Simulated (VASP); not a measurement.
# Ti6CO in VASP: single point with PBE

Aim: the single point of Ti6CO with PBE.

Everything below comes from runs of VASP 6.6.1. Logs are shortened: lines on timing, memory, paths and dates and some standing lists are left out, and cuts for length are marked.

### Step 1. The cell of the first run

The cell holds a slab with vacuum, 8 atoms: a = 4.604 Å, b = 4.604 Å, c = 22.497 Å, α = 90.00°, β = 90.00°, γ = 120.00°.

### Step 2. Single point, PBE

Contents of INCAR:

```
PREC = Accurate
ENCUT = 520
EDIFF = 1E-6
ISMEAR = 0
SIGMA = 0.1
LREAL = False
LASPH = True
NELM = 120
ALGO = Normal
ISIF = 2
LWAVE = False
LCHARG = False
LDIPOL = True
IDIPOL = 3
DIPOL = 0.5 0.5 0.311
GGA = PE
NBANDS = 51
GGA_COMPAT = False
NELMDL = -8
```

Contents of KPOINTS:

```
Automatic mesh
0
Gamma
  6 6 1
```

Contents of POSCAR:

```
Ti6CO
1.0
    4.6037402164      0.0000000000      0.0000000000
   -2.3018701082      3.9869559799      0.0000000000
    0.0000000000      0.0000000000     22.4968206792
Ti C O
6 1 1
Direct
    0.6666666667      0.3333333333      0.1778029019
    0.3333333333      0.6666666667      0.2195747837
    0.0000000000      0.0000000000      0.2613466656
    0.6666666667      0.3333333333      0.2980472718
    0.3333333333      0.6666666667      0.3304570052
    0.0000000000      0.0000000000      0.3776898434
    0.3269356362      0.6538712725      0.4132504238
    0.6730643638      1.3461287275      0.4132504238
```

Potentials or basis: VASP PAW PBE potentials, release 64 (Ti_sv, C, O).

The run is started by

```
cat potpaw_PBE.64/Ti_sv/POTCAR potpaw_PBE.64/C/POTCAR potpaw_PBE.64/O/POTCAR > POTCAR
mpirun -np 1 vasp_std > vasp.out
```

OUTCAR:

```text
PREC = Accurate
   ENCUT = 520
   EDIFF = 1E-6
   ISMEAR = 0
   LREAL = False
   LASPH = True
   NELM = 120
   ISIF = 2
   GGA = PE
   NELMDL = -8

 ion  position               nearest neighbor table
   1  0.667  0.333  0.178-   4 2.71   2 2.82   2 2.82   2 2.82
   2  0.333  0.667  0.220-   5 2.49   1 2.82   1 2.82   3 2.82   1 2.82   3 2.82   3 2.82
   3  0.000  0.000  0.261-   6 2.62   4 2.78   4 2.78   4 2.78   2 2.82   2 2.82   2 2.82
   4  0.667  0.333  0.298-   1 2.71   5 2.76   5 2.76   5 2.76   3 2.78   3 2.78   3 2.78
   5  0.333  0.667  0.330-   7 1.86   2 2.49   4 2.76   4 2.76   4 2.76   6 2.86   6 2.86   6 2.86

   6  0.000  0.000  0.378-   3 2.62   5 2.86   5 2.86   5 2.86
   7  0.327  0.654  0.413-   5 1.86
   8  0.673  0.346  0.413-

  LATTYP: Found a hexagonal cell.
 ALAT       =     4.6037402164
 C/A-ratio  =     4.8866399105

  Lattice vectors:

 A1 = (   4.6037402164,   0.0000000000,   0.0000000000)
 A2 = (  -2.3018701082,   3.9869559799,   0.0000000000)
 A3 = (   0.0000000000,   0.0000000000,  22.4968206792)

Analysis of symmetry for initial positions (statically):
=====================================================================
 Subroutine PRICEL returns:
 Original cell was already a primitive cell.

 Routine SETGRP: Setting up the symmetry group for a
 hexagonal supercell.

 Subroutine GETGRP returns: Found  2 space group operations
 (whereof  2 operations were pure point group operations)
 out of a pool of 24 trial point group operations.

The static configuration has the point symmetry C_1h.

Analysis of symmetry for dynamics (positions and initial velocities):
=====================================================================
 Subroutine PRICEL returns:
 Original cell was already a primitive cell.

 Routine SETGRP: Setting up the symmetry group for a
 hexagonal supercell.

 Subroutine GETGRP returns: Found  2 space group operations
 (whereof  2 operations were pure point group operations)
 out of a pool of 24 trial point group operations.

The dynamic configuration has the point symmetry C_1h.

 Subroutine INISYM returns: Found  2 space group operations
 (whereof  2 operations are pure point group operations),
 and found     1 'primitive' translations

----------------------------------------------------------------------------------------

                                     Primitive cell

  volume of cell :     412.9271

[... 102 lines left out ...]
   EFERMI =   0.00;   METHOD = LEGACY
   ISMEAR =     0;   SIGMA  =   0.10  broadening in eV -4-tet -1-fermi 0-gaus
   EFERMI_NEDOS =   21; number of points for ismear=-14 and -15
   IALGO  =     38    algorithm
   IMIX   =      4    mixing-type and parameters
     AMIX     =   0.40;   BMIX     =  1.00
     AMIX_MAG =   1.60;   BMIX_MAG =  1.00
  volume/ion in A,a.u.               =      51.62       348.32
  Fermi-wavevector in a.u.,A,eV,Ry     =   0.955113  1.804903 12.411803  0.912242
  Thomas-Fermi vector in A             =   2.083922
   LORBIT       =      0    0 simple, 1 ext, 2 COOP (PROOUT), +10 PAW based schemes
   GGA     = PE    functional components
   LHFCALC =     F    Hartree Fock is set to
   AEXX    =    0.0000 exact exchange contribution
   IVDW    =     0    specifies the selected vdW correction
   LEPSILON=     F    determine dielectric tensor
   LRPA    =     F    only Hartree local field effects (RPA)
 non-spin polarized calculation
 Gauss-broadening in eV      SIGMA  =   0.10
  energy-cutoff  :      520.00
  volume of cell :      412.93
 maximum number of plane-waves:     11163
 NGX is ok and might be reduce to    36
   NGX = 17   NGY = 17   NGZ = 83

 dipolmoment           0.000000      0.000000     -0.085064 electrons x Angstroem

 number of electron      81.9999979 magnetization

 dipolmoment           0.000000      0.000000      0.313278 electrons x Angstroem

 Free energy of the ion-electron system (eV)
  ---------------------------------------------------
  ext. energy  EPLUGINS =         0.00000000
  ---------------------------------------------------
  free energy    TOTEN  =       -54.57154730 eV

  energy without entropy =      -54.48996416  energy(sigma->0) =      -54.53075573

 E-fermi :  -1.2637     XC(G=0):  -4.2025

 val. band max:       -1.2690002986   @ k =   0.1667   0.1667   0.0000
 cond. band min:      -1.2544050459   @ k =   0.0000   0.1667   0.0000
 fundamental gap:      0.0145952528
 Fermi energy:        -1.2636638267

 k-point     1 :       0.0000    0.0000    0.0000
  band No.  band energies     occupation
      1     -58.4549      2.00000
      2     -58.3337      2.00000
      3     -57.8283      2.00000
      4     -57.6852      2.00000
      5     -57.5405      2.00000
      6     -56.9231      2.00000
[... 691 lines left out ...]
     50       0.0656      0.00000
     51       0.2558      0.00000

------------------------ aborting loop because EDIFF is reached ----------------------------------------

 vacuum level on the upper side and lower side of the slab       (xc-potential included)         1.362        -1.626

  FORCE on cell =-STRESS in cart. coord.  units (eV):
  Direction    XX          YY          ZZ          XY          YZ          ZX
  --------------------------------------------------------------------------------------
  -------------------------------------------------------------------------------------
  Total       -5.9126927     -6.3860867     -5.2270775      0.0000000      0.1306620      0.0000000
  in kB      -22.9415362    -24.7783279    -20.2813158      0.0000000      0.5069747      0.0000000
  external PRESSURE =     -22.6670600 kB  Pullay stress =       0.0000000 kB

 VOLUME and BASIS-vectors are now :
 -----------------------------------------------------------------------------
  energy-cutoff  :      520.00
  volume of cell :      412.93
      direct lattice vectors                 reciprocal lattice vectors
     4.603740216  0.000000000  0.000000000     0.217214689  0.125408959  0.000000000
    -2.301870108  3.986955980  0.000000000     0.000000000  0.250817918  0.000000000
     0.000000000  0.000000000 22.496820679     0.000000000  0.000000000  0.044450725

 POSITION                                       TOTAL-FORCE (eV/Angst)
 -----------------------------------------------------------------------------------
      2.30187      1.32899      4.00000        -0.000000     -0.006844      0.379272
     -0.00000      2.65797      4.93973        -0.000000      0.016464      0.392301
      0.00000      0.00000      5.87947        -0.000000     -0.012301     -1.115219
      2.30187      1.32899      6.70512        -0.000000      0.034390      1.001081
     -0.00000      2.65797      7.43423         0.000000     -0.084206      0.031140
      0.00000      0.00000      8.49682        -0.000000     -0.070531      3.291399
     -0.00000      2.60696      9.29682        -0.000000     -0.335823     -0.566706
      2.30187      1.38000      9.29682         0.000000      0.458850     -3.413267
 -----------------------------------------------------------------------------------
    total drift:                               -0.000000      0.000034      0.000383

  FREE ENERGIE OF THE ION-ELECTRON SYSTEM (eV)
  ---------------------------------------------------
  free  energy   TOTEN  =       -54.5715473023 eV

  energy  without entropy=      -54.4899641636  energy(sigma->0) =      -54.53075573

 vacuum level on the upper side and lower side of the slab         5.014         1.958
```

OSZICAR:

```text
N       E                     dE             d eps       ncg     rms          rms(c)
DAV:   1     0.962906279313E+03    0.96291E+03   -0.43271E+04  1622   0.152E+03
DAV:   2     0.875010266508E+02   -0.87541E+03   -0.85334E+03  1421   0.477E+02
DAV:   3    -0.456883163945E+02   -0.13319E+03   -0.12752E+03  2116   0.158E+02
DAV:   4    -0.692100717508E+02   -0.23522E+02   -0.23267E+02  2084   0.588E+01
[... 28 lines left out ...]
DAV:  33    -0.545715387083E+02   -0.35316E-05   -0.49247E-07   916   0.268E-03    0.241E-03
DAV:  34    -0.545715425242E+02   -0.38159E-05   -0.27209E-07   868   0.217E-03    0.139E-03
DAV:  35    -0.545715452003E+02   -0.26761E-05   -0.28574E-07   884   0.184E-03    0.616E-04
DAV:  36    -0.545715465914E+02   -0.13911E-05   -0.10836E-07   852   0.139E-03    0.729E-04
DAV:  37    -0.545715473023E+02   -0.71091E-06   -0.72069E-08   828   0.947E-04
   1 F= -.54571547E+02 E0= -.54530756E+02  d E =-.815831E-01
```

stdout:

```text
POSCAR found type information on POSCAR TiC O
 POSCAR found :  3 types and       8 ions
 scaLAPACK will be used
 LDA part: xc-table for (Slater+PW92), standard interpolation
 POSCAR, INCAR and KPOINTS ok, starting setup
 FFT: planning ... GRIDC
 FFT: planning ... GRID_SOFT
 FFT: planning ... GRID
 WAVECAR not read
 entering main loop
```

Run time: 26 min. Hardware: 1 thread of AMD EPYC 7R13, shared host; peak memory 0.57 GiB.

What came out:

```
Free energy            : -54.5715 eV
Largest force          : 3.444 eV/Å
Band gap on the k mesh : zero (bands 41 and 42 overlap by 0.23 eV)
```

Forces on the atoms (eV/Å):
```
Ti   0.000 -0.007  0.379
Ti   0.000  0.016  0.392
Ti   0.000 -0.012 -1.115
Ti   0.000  0.034  1.001
Ti   0.000 -0.084  0.031
Ti   0.000 -0.071  3.291
C    0.000 -0.336 -0.567
O    0.000  0.459 -3.413
```
